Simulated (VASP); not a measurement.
**SnS2 (Berndtite-2T): structure and properties in VASP**

How well does PBE + D3(BJ) reproduce what experiment finds for SnS2 (Berndtite-2T)? The cell is relaxed first, and properties follow on it. The steps: full relaxation (PBE + D3(BJ)), density, ELF and potential (PBE + D3(BJ)), bands along the symmetry lines (PBE + D3(BJ)), density of states (PBE + D3(BJ)), zone-centre phonons (PBE + D3(BJ)), elastic constants (PBE + D3(BJ)) and band structure (PBE + D3(BJ)), changed input. The start is a cell from a database of measured crystal structures.

Calculated with VASP 6.6.1; PBE with D3(BJ); plane waves and PAW (Sn_d, S).

Experimental background.

For SnS2, 1T layered (bulk crystal), “Stress-Tuned Optical Transitions in Layered 1T-MX2 (M=Hf, Zr, Sn; X=S, Se) Crystals” (2022, pmc:9565717) quotes earlier work: lattice constant a (a, quoted experimental value) 3.65 Å [Literature value; measurement temperature not stated.]; lattice constant c (c, quoted experimental value) 5.9 Å [Literature value; measurement temperature not stated.].

“Low-Frequency Raman Spectroscopy of Few-Layer 2H-SnS2” (2018, pmc:6033902) quotes from earlier work for SnS2, 2H (1T-MoS2-type, octahedral Sn) (bulk crystal, earlier literature): Raman mode (Eg) 205.5 cm⁻¹ [literature value quoted in the introduction]; Raman mode (A1g) 315 cm⁻¹ [literature value quoted in the introduction].

For SnS2, 2H (also labelled 1T), trigonal berndtite (commercial single crystal, 295 K), “Out-of-plane longitudinal sound velocity in SnS2 determined via broadband time-domain Brillouin scattering” (2022, arxiv:2207.06488) gives, by rho*v_L^2 from time-domain Brillouin scattering velocity, density 4.46 g/cm3: elastic constant C33 (C33) 39 ± 3 GPa [derived as density times measured velocity squared, with density 4.46 g/cm3 and …].

Most raw output is cut from this account.

The database entry behind the starting cell differs from later determinations by our own check (c about 0.5 % short), so it need not match the best structure at ambient conditions.

**1. Set-up**

Before any relaxation, the start is as follows. The structure is trigonal, space group P-3m1 (No. 164). Conventional cell: a = 3.639 Å, b = 3.639 Å, c = 5.868 Å, α = 90.00°, β = 90.00°, γ = 120.00°. Nearest to Sn lie 6 S at 2.56 Å. S has 3 Sn at 2.56 Å nearest. Farther neighbours and most contacts between anions are not listed.

**2. Full relaxation (PBE + D3(BJ))**

The start need not lie at this functional's minimum. ISIF = 3 frees volume, shape and positions, and EDIFFG sets the threshold on forces and stress at which the search stops. PBE, the usual starting point, adds the gradient of the density. A dispersion term adds the long-range attraction that semilocal functionals lack. D3 with Becke-Johnson damping keeps a finite attraction at short range.

The input, INCAR:

```
SYSTEM = SnS2
PREC = Accurate
ENCUT = 400
EDIFF = 1E-06
NELM = 100
ISMEAR = 0
SIGMA = 0.05
LREAL = .FALSE.
ALGO = Normal
GGA = PE
IVDW = 12
NBANDS = 19
LORBIT = 11
LWAVE = .FALSE.
LCHARG = .FALSE.
KPAR = 2
IBRION = 2
NSW = 60
ISIF = 3
EDIFFG = -0.01
```

The input, POSCAR:

```
SnS2
1.0
    3.6390000000      0.0000000000      0.0000000000
   -1.8195000000      3.1514664444      0.0000000000
    0.0000000000      0.0000000000      5.8680000000
Sn S
1 2
Direct
    0.0000000000      0.0000000000      0.0000000000
    0.3333333333      0.6666666667      0.2500000000
    0.6666666667      0.3333333333      0.7500000000
```

The input, KPOINTS:

```
Automatic mesh
0
Gamma
8 8 5
0 0 0
```

PAW data sets: Sn_d and S (PBE family, release 64).

Launch:

```sh
mpirun -np 2 vasp_std
```

Wall time 76 s (2 MPI ranks of AMD EPYC 7R43, shared host); peak memory 0.28 GiB; 2.5 min of CPU time.

The gap is read on the k-mesh alone, so it is an upper bound where the band edges lie off the mesh. The run keeps the 12 symmetry operations of its start, so it cannot find a distortion of lower symmetry.

Step by step:

```csv
step,energy less that of the first step (eV),largest force (eV/Å),pressure (GPa),volume (Å³)
1,0.0000,0.2544,1.68,67.30
2,-0.0011,0.1851,-1.55,69.62
3,-0.0078,0.0203,-0.06,68.48
4,-0.0081,0.0287,-0.04,68.44
5,-0.0085,0.0528,-0.08,68.31
6,-0.0087,0.0434,-0.04,68.20
7,-0.0091,0.0279,-0.05,67.99
8,-0.0094,0.0033,0.03,67.58
```

```csv
"conventional cell, symmetrised",before,after,change
a (Å),3.639,3.666,+0.7 %
b (Å),3.639,3.666,+0.7 %
c (Å),5.868,5.807,-1.0 %
volume (Å³/atom),22.43,22.53,+0.4 %
```

The atoms that moved most (Å, as changes of fractional coordinates times the final cell):

```csv
atom,dx,dy,dz,length
S2,0.000,0.000,0.027,0.027
S3,0.000,0.000,-0.027,0.027
```

The relaxed structure:

```xyz
3
Lattice="3.6657 0.0000 0.0000 -1.8328 3.1746 0.0000 0.0000 0.0000 5.8071" Properties=species:S:1:pos:R:3 pbc="T T T"
Sn    0.0000    0.0000    0.0000
S     0.0000    2.1164    1.4792
S     1.8328    1.0582    4.3279
```

This step gave:

```yaml
electrons: 26
bands: 19
irreducible_k_points: 40
symmetry_operations: 12
free_energy_toten: -14.13 eV
fermi_energy: 5.112 eV
pressure: 0.02812 GPa
metallic: no
valence_top_at_k: 0, 0, 0
conduction_bottom_at_k: 0.5, 0, 0.4
least_direct_gap_at_k: 0, 0, 0
scf_cycles_over_all_ionic_steps: 61
gap_on_the_k_mesh: 1.334 eV
least_direct_gap_on_the_k_mesh: 1.743 eV
```

It ends with a largest force of 0.003 eV/Å and a pressure of 0.03 GPa. The volume lies +0.4 % from that of the database's start.

**3. Density, ELF and potential (PBE + D3(BJ))**

A single point on the relaxed cell gives a clean self-consistent state, with density, ELF and potential written out.

INCAR: that of step 2 with these lines changed.

```diff
@@ -14,7 +14,5 @@
 LWAVE = .FALSE.
-LCHARG = .FALSE.
-KPAR = 2
-IBRION = 2
-NSW = 60
-ISIF = 3
-EDIFFG = -0.01
+LCHARG = .TRUE.
+ISIF = 2
+LELF = .TRUE.
+LVHAR = .TRUE.
```

The input, POSCAR:

```
SnS2
1.0
    3.6656858516      0.0000000000      0.0000000000
   -1.8328429258      3.1745770698      0.0000000000
    0.0000000000      0.0000000000      5.8070659401
Sn S
1 2
Direct
    0.0000000000      0.0000000000      0.0000000000
    0.3333333333      0.6666666667      0.2547193894
    0.6666666667      0.3333333333      0.7452806106
```

KPOINTS is that of step 2.

Launch:

```sh
mpirun -np 2 vasp_std
```

Elapsed: 17 s, on 2 MPI ranks; peak memory 0.24 GiB.

Numbers from this step:

```yaml
scf_cycles: 12
bands: 20
fermi_energy: 5.101 eV
pressure: 0.02793 GPa
least_direct_gap_on_the_k_mesh: 1.742 eV
```

Valence electrons inside each PAW sphere by angular momentum. Sphere charges, by row:

```csv
atom,s (e),p (e),d (e),tot (e)
Sn1,1.023,1.031,10.14,12.19
S2,1.367,2.332,0,3.699
S3,1.367,2.332,0,3.699
```

ELF in the ac plane at fractional y = 0.000, with atoms of Sn within 0.2 Å of it. It is the smooth field of the valence electrons, not physical close to the nuclei.

Values, 22 rows by 14 columns, each cell a mean:
```
0.07 0.07 0.19 0.35 0.29 0.23 0.19 0.17 0.20 0.24 0.31 0.32 0.15 0.06
0.11 0.17 0.30 0.36 0.30 0.32 0.33 0.32 0.33 0.31 0.30 0.36 0.27 0.15
0.28 0.32 0.35 0.32 0.37 0.48 0.51 0.52 0.51 0.45 0.35 0.33 0.35 0.31
0.30 0.29 0.27 0.34 0.50 0.62 0.66 0.67 0.65 0.59 0.46 0.30 0.27 0.29
0.19 0.20 0.24 0.39 0.55 0.68 0.72 0.72 0.71 0.65 0.52 0.33 0.23 0.20
0.12 0.13 0.19 0.36 0.56 0.69 0.74 0.75 0.74 0.67 0.52 0.30 0.17 0.13
0.05 0.07 0.13 0.30 0.52 0.67 0.74 0.75 0.73 0.64 0.48 0.23 0.11 0.06
0.02 0.04 0.08 0.23 0.43 0.60 0.69 0.71 0.67 0.57 0.39 0.17 0.06 0.03
0.01 0.02 0.04 0.12 0.24 0.38 0.47 0.49 0.45 0.35 0.22 0.09 0.03 0.01
0.01 0.01 0.02 0.05 0.08 0.13 0.16 0.17 0.16 0.12 0.07 0.03 0.02 0.01
0.00 0.01 0.01 0.02 0.03 0.04 0.05 0.06 0.05 0.04 0.03 0.02 0.01 0.01
0.01 0.01 0.02 0.04 0.06 0.10 0.12 0.13 0.11 0.09 0.06 0.03 0.01 0.01
0.01 0.01 0.03 0.10 0.20 0.31 0.38 0.40 0.37 0.28 0.17 0.07 0.03 0.01
0.02 0.03 0.07 0.20 0.38 0.55 0.64 0.66 0.62 0.51 0.34 0.14 0.05 0.02
0.04 0.06 0.11 0.29 0.50 0.67 0.74 0.75 0.72 0.63 0.46 0.22 0.10 0.05
0.10 0.11 0.17 0.35 0.55 0.69 0.75 0.76 0.74 0.67 0.51 0.28 0.15 0.11
0.17 0.18 0.24 0.39 0.56 0.69 0.73 0.74 0.72 0.66 0.53 0.33 0.22 0.18
0.27 0.26 0.26 0.36 0.51 0.63 0.68 0.68 0.67 0.61 0.48 0.31 0.26 0.26
0.32 0.34 0.34 0.32 0.41 0.53 0.57 0.58 0.56 0.50 0.38 0.31 0.34 0.33
0.15 0.21 0.33 0.35 0.31 0.36 0.37 0.37 0.37 0.34 0.31 0.36 0.30 0.19
0.06 0.08 0.21 0.35 0.29 0.24 0.21 0.19 0.22 0.25 0.31 0.33 0.17 0.07
0.23 0.06 0.15 0.33 0.29 0.20 0.15 0.13 0.17 0.22 0.31 0.29 0.11 0.07
```
Columns run along a (3.7 Å), rows up along c (5.8 Å). Atoms in or near the plane, at fractional coordinates: Sn at (0.00, 0.00).

Valence density in the ac plane at fractional y = 0.000, with atoms of Sn within 0.2 Å of it. It is the smooth field of the valence electrons, not physical close to the nuclei.

Ten steps, logarithmic in the rise over the least value, from '0' (0 e/Å³) to '9' (12 e/Å³), each cell a mean:
```
99742211123579
87632211222467
65432222222345
32222222222223
11122223222111
11112223222111
00011222221100
00001122211000
00000111110000
00000000000000
00000000000000
00000000000000
00000111100000
00001111111000
00011222221100
01112222221110
11112223222111
22222222222222
54322222222334
77532222222467
98742211123579
99753211123689
```
Columns run along a (3.7 Å), rows up along c (5.8 Å). Atoms in or near the plane, at fractional coordinates: Sn at (0.00, 0.00).

Electrostatic potential energy in the ac plane at fractional y = 0.000, with atoms of Sn within 0.2 Å of it. With pseudopotentials it is smooth inside the atoms' cores, unlike the true potential.

Values in eV, 22 rows by 14 columns, each cell a mean:
```
-90 -88 -69 -33  -9  -1   2   2   1  -2 -12 -45 -76 -89
-81 -73 -51 -21  -5   0   2   2   1  -1  -7 -30 -57 -76
-49 -41 -25  -8  -2   0   1   1   1   0  -2 -12 -29 -44
-14 -11  -5  -1   0   1   0   0   0   1   0  -2  -6 -12
 -2  -1   0   1   1   0  -1  -1  -1   1   1   0  -1  -2
  2   2   2   3   2   1  -1  -1  -1   1   2   2   2   2
  4   4   4   4   3   2   0   0   0   2   3   4   4   4
  5   5   5   4   4   3   2   2   2   3   4   5   5   5
  5   5   5   5   5   4   4   4   4   5   5   5   5   5
  5   5   5   5   5   5   5   5   5   5   5   5   5   5
  6   6   6   6   6   5   5   5   5   5   6   6   6   6
  6   6   6   5   5   5   5   5   5   5   5   5   6   6
  5   5   5   5   5   5   4   4   4   5   5   5   5   5
  5   5   5   5   4   4   3   3   3   4   4   5   5   5
  4   4   4   4   3   2   1   0   1   2   3   4   4   4
  2   3   3   3   2   1  -1  -1   0   1   3   3   3   3
 -1   0   0   1   2   0  -1  -2  -1   1   2   1   0  -1
-10  -8  -4  -1   0   0   0  -1   0   1   0  -1  -4  -8
-37 -30 -17  -4  -1   1   1   1   1   0  -1  -8 -20 -32
-74 -65 -44 -17  -4   0   2   2   1  -1  -5 -25 -50 -69
-90 -87 -66 -31  -8  -1   2   2   1  -2 -11 -42 -73 -88
-90 -90 -75 -37 -11  -1   1   2   1  -2 -15 -50 -81 -90
```
Columns run along a (3.7 Å; values clipped at the 3rd and 97th percentile), rows up along c (5.8 Å). Atoms in or near the plane, at fractional coordinates: Sn at (0.00, 0.00).

In this run the pressure is 0.03 GPa, small enough to go on.

**4. Bands along the symmetry lines (PBE + D3(BJ))**

Levels along the symmetry lines show where the bands peak and cross; KPOINTS_OPT computes them in the converged potential.

The input, INCAR:

```
SYSTEM = SnS2
PREC = Accurate
ENCUT = 400
EDIFF = 1E-06
NELM = 100
ISMEAR = 0
SIGMA = 0.05
LREAL = .FALSE.
ALGO = Normal
GGA = PE
IVDW = 12
NBANDS = 26
LORBIT = 11
LWAVE = .FALSE.
LCHARG = .FALSE.
KPAR = 2
```

POSCAR is that of step 3.

KPOINTS is that of step 3.

The input, KPOINTS_OPT:

```
Line mode
16
Line-mode
Reciprocal
  0.00000000   0.00000000   0.00000000 GAMMA
  0.50000000   0.00000000   0.00000000 M

  0.50000000   0.00000000   0.00000000 M
  0.33333333   0.33333333   0.00000000 K

  0.33333333   0.33333333   0.00000000 K
  0.00000000   0.00000000   0.00000000 GAMMA

  0.00000000   0.00000000   0.00000000 GAMMA
  0.00000000   0.00000000   0.50000000 A

  0.00000000   0.00000000   0.50000000 A
  0.50000000   0.00000000   0.50000000 L

  0.50000000   0.00000000   0.50000000 L
  0.33333333   0.33333333   0.50000000 H

  0.33333333   0.33333333   0.50000000 H
  0.00000000   0.00000000   0.50000000 A

  0.50000000   0.00000000   0.50000000 L
  0.50000000   0.00000000   0.00000000 M

  0.33333333   0.33333333   0.00000000 K
  0.33333333   0.33333333   0.50000000 H
```

Launch:

```sh
mpirun -np 2 vasp_std
```

It took 64 s on 2 MPI ranks; peak memory 0.36 GiB.

Spin-orbit coupling is off here; with elements this heavy it splits and shifts levels by tenths of an eV or more.

Numbers from this step:

```yaml
bands: 26
fermi_energy: 5.161 eV
pressure: 0.02672 GPa
least_gap_on_mesh_and_path: 1.285 eV
least_direct_gap_on_mesh_and_path: 1.742 eV
valence_top_at_k: 0.04444, 0.04444, 0
conduction_bottom_at_k: 0.5, 0, 0.3333
```

The electronic bands at the labelled points (eV, zero at the valence-band top; v1 is the highest filled band, c1 the lowest empty one):

```csv
point,v4,v3,v2,v1,c1,c2,c3,c4
Γ,-0.73,-0.50,-0.50,-0.01,1.73,3.52,5.32,5.32
0.47 of the way,-2.12,-1.87,-0.23,-0.20,2.55,4.51,5.95,6.00
M,-2.87,-2.63,-1.19,-0.37,1.63,4.35,5.79,5.91
0.47 of the way,-3.16,-2.80,-1.23,-1.20,1.91,5.52,5.88,6.59
K,-3.57,-3.23,-1.57,-1.57,1.79,6.85,6.85,7.56
0.47 of the way,-3.46,-1.47,-1.36,-0.29,2.52,5.72,5.74,6.34
Γ,-0.73,-0.50,-0.50,-0.01,1.73,3.52,5.32,5.32
0.53 of the way,-0.80,-0.80,-0.39,-0.39,2.53,3.57,5.14,5.14
A,-0.84,-0.84,-0.33,-0.33,2.97,3.60,5.02,5.02
0.47 of the way,-1.70,-1.64,-1.41,-0.51,2.25,4.99,6.15,6.19
L,-2.43,-1.85,-0.84,-0.79,1.37,4.57,5.42,6.36
0.47 of the way,-3.41,-2.59,-0.63,-0.47,2.14,5.01,5.87,6.04
H,-4.16,-3.67,-0.38,-0.38,2.92,5.20,5.20,6.88
0.47 of the way,-2.79,-1.97,-0.90,-0.82,2.56,5.23,6.23,6.27
A,-0.84,-0.84,-0.33,-0.33,2.97,3.60,5.02,5.02
jump to L,-2.43,-1.85,-0.84,-0.79,1.37,4.57,5.42,6.36
0.53 of the way,-2.55,-2.50,-0.84,-0.56,1.35,4.43,6.18,6.28
M,-2.87,-2.63,-1.19,-0.37,1.63,4.35,5.79,5.91
jump to K,-3.57,-3.23,-1.57,-1.57,1.79,6.85,6.85,7.56
0.47 of the way,-3.88,-3.43,-1.02,-1.02,2.27,6.05,6.05,7.28
H,-4.16,-3.67,-0.38,-0.38,2.92,5.20,5.20,6.88
```

Of the projections kept (Sn, S), the largest for each band there; the rest of the weight can lie on other orbitals:

```csv
point,v4,v3,v2,v1,c1,c2,c3,c4
Γ,S 0.81,S 0.91,S 0.91,S 0.92,S 0.55,Sn 0.68,Sn 0.82,Sn 0.82
M,S 0.78,S 0.69,S 0.87,S 0.91,S 0.52,Sn 0.64,Sn 0.54,Sn 0.70
K,S 0.68,S 0.63,S 0.92,S 0.92,S 0.54,S 0.61,S 0.61,Sn 0.55
Γ,S 0.81,S 0.91,S 0.91,S 0.92,S 0.55,Sn 0.68,Sn 0.82,Sn 0.82
A,S 0.83,S 0.83,S 0.90,S 0.90,S 0.58,Sn 0.70,Sn 0.87,Sn 0.87
L,S 0.67,S 0.75,S 0.89,S 0.92,S 0.52,S 0.61,Sn 0.79,Sn 0.79
```

The path lowers the gap by 0.05 eV against the mesh alone, so a band edge lies off the mesh.

**5. Density of states (PBE + D3(BJ))**

A density of states needs more k-points than a total energy; ISMEAR = -5 takes tetrahedra, and LORBIT projects the states on the PAW spheres. The mesh is finer than in the run before.

INCAR: that of step 4 with these lines changed.

```diff
@@ -5,3 +5,3 @@
 NELM = 100
-ISMEAR = 0
+ISMEAR = -5
 SIGMA = 0.05
@@ -16 +16,2 @@
 KPAR = 2
+NEDOS = 2001
```

POSCAR is that of step 4.

The input, KPOINTS:

```
Automatic mesh
0
Gamma
12 12 7
0 0 0
```

Launch:

```sh
mpirun -np 2 vasp_std
```

Run time: 53 s. Hardware: 2 MPI ranks; peak memory 0.42 GiB.

This step gave:

- irreducible k-points: 112
- Fermi energy: 4.876 eV
- pressure: 0.02388 GPa
- valence top at k: 0.08333, 0, 0
- conduction bottom at k: 0, 0.4167, 0.2857
- gap on the k-mesh: 1.277 eV

The density of states has structure finer than the step of the table below, so its rows give means over 1 eV, whole bins alone (the curve runs from -12.0 to 9.22 eV). Peaks (eV: height): total -11.3: 7.67, -2.5: 2.77, -0.5: 5.47, 5.9: 4.55; S p -2.5: 1.06, -0.5: 3.03, 2.5: 0.765, 6.0: 0.664; Sn p -2.5: 0.399, 5.2: 0.758, 5.9: 1.26; Sn s -6.9: 1.05, 2.5: 0.535; S s -11.3: 4.99.

States under -12.0 eV and over 9.2 eV are left out. The density of states by energy, zero at the valence-band top; means over each step; values in states/eV/cell:

```csv
energy (eV),total,S p,Sn p,Sn s,S s
-11,1.46,0.00644,0.0281,0.0199,0.948
-10,0,0,0,0,0
-9,0,0,0,0,0
-8,0,0,0,0,0
-7,0.958,0.137,0.00242,0.435,0.0639
-6,0.803,0.119,0.00299,0.297,0.124
-5,0.437,0.0973,0.0352,0.0710,0.0551
-4,1.46,0.457,0.234,0.00264,0.0320
-3,2.04,0.740,0.301,0.00988,0.0336
-2,1.92,0.796,0.223,0.00799,0.0287
-1,3.06,1.55,0.101,0.0105,0.0206
0,1.28,0.715,0.0122,0.00107,0.00561
1,0.0577,0.0164,5.0e-4,0.0155,0.00120
2,1.39,0.472,0.0237,0.360,0.0176
3,0.542,0.200,0.0123,0.141,0.0150
4,0.207,0.0154,0.0581,5.7e-4,0.0202
5,1.86,0.239,0.488,0.00858,0.114
6,3.07,0.492,0.844,0.00504,0.0570
7,2.43,0.393,0.393,0.00831,0.0147
8,0.714,0.0438,0.0274,0.00206,0.00318
```

The gap on this mesh is 1.28 eV. In the top eV of the valence band the largest shares in the PAW spheres are S p 54 %; in the lowest eV of the conduction band, S p 33 % and Sn s 26 %. The rest lies in smaller channels or between the spheres.

**6. Zone-centre phonons (PBE + D3(BJ))**

Zone-centre modes test whether the atoms sit at a minimum within this cell. IBRION = 6 takes the force constants from differences of forces between displaced cells, so the forces must be tight.

The input, INCAR:

```
SYSTEM = SnS2
PREC = Accurate
ENCUT = 400
EDIFF = 1E-08
NELM = 100
ISMEAR = 0
SIGMA = 0.05
LREAL = .FALSE.
ALGO = Normal
GGA = PE
IVDW = 12
NBANDS = 19
LORBIT = 11
LWAVE = .FALSE.
LCHARG = .FALSE.
KPAR = 2
IBRION = 6
NFREE = 2
POTIM = 0.015
ISIF = 2
NSW = 1
```

POSCAR is that of step 5.

The input, KPOINTS:

```
Automatic mesh
0
Gamma
14 14 8
0 0 0
```

Launch:

```sh
mpirun -np 2 vasp_std
```

Wall time 14 min (2 MPI ranks); peak memory 1.9 GiB; 28 min of CPU time.

The last energy, forces, stress and levels in OUTCAR belong to the last displaced cell, not to the cell of POSCAR.

This step gave:

```yaml
bands: 19
irreducible_k_points: 168
pressure_of_the_cell: 4.32e-4 GPa
largest_force_of_the_cell: 0.002239 eV/Å
```

Transverse limit, no LO-TO splitting. The modes at Γ (shares of kinetic energy by element, %):

```csv
mode,frequency (cm⁻¹),symmetry,Sn %,S %
1,-0.4,acoustic,65,35
2,-0.4,acoustic,65,35
3,-0.2,acoustic,65,35
4,201.5,Eu,35,65
5,201.5,Eu,35,65
6,206.8,Eg,0,100
7,206.8,Eg,0,100
8,308.0,A1g,0,100
9,334.7,A2u,35,65
```

Displacements in mode 5 (201.5 cm⁻¹), the largest set to 1:
```
Sn1  0.00  0.54  0.00
S2   0.00 -1.00  0.00
S3   0.00 -1.00  0.00
```

Displacements in mode 9 (334.7 cm⁻¹), the largest set to 1:
```
Sn1  0.00  0.00 -0.54
S2   0.00  0.00  1.00
S3   0.00  0.00  1.00
```

The three acoustic modes lie within 0.4 cm⁻¹ of zero, and all others are real. By the characters of their eigenvectors the optical modes sort into (cm⁻¹) Raman active: Eg 207, A1g 308; infrared active: Eu 201, A2u 335. With a centre of inversion no mode is active in both.

**7. Elastic constants (PBE + D3(BJ))**

IBRION = 6 with ISIF = 3 strains the cell both ways at fixed fractional positions, and adds the ions' share afterwards from the force constants. Stress converges slowly with the basis, so the cutoff is raised.

INCAR: that of step 6 with these lines changed.

```diff
@@ -2,4 +2,4 @@
 PREC = Accurate
-ENCUT = 400
-EDIFF = 1E-08
+ENCUT = 500
+EDIFF = 1E-07
 NELM = 100
@@ -19,3 +19,3 @@
 POTIM = 0.015
-ISIF = 2
+ISIF = 3
 NSW = 1
```

POSCAR is that of step 6.

The input, KPOINTS:

```
Automatic mesh
0
Gamma
8 8 5
0 0 0
```

Launch:

```sh
mpirun -np 2 vasp_std
```

It took 27 s on 2 MPI ranks.

The run ended with an error.

VASP's message: “RE_READ_KPOINTS: the new IBZ does not contain all k-points of the original IBZ.”. No number of this run is used.

(Continued in part 2 of 2.)

[Lines on the potential files, build, host, timing and source positions are cut from VASP's logs without a mark.]

[Logs are printed without paths, hosts, clocks, repeated set-up lines and the standing remarks that a program may print on its own settings, such as how far it seeks lower states.]

[Hosts, paths, dates, database ids (printed as entryN), source tags and the programs' standing remarks are cut or masked in the printed files.]

[A measured line is paired with the nearest computed mode of its activity, which favours agreement.]

[In band tables of VASP the shares of atoms and orbitals are scaled to a sum of 1 inside the atoms' spheres.]
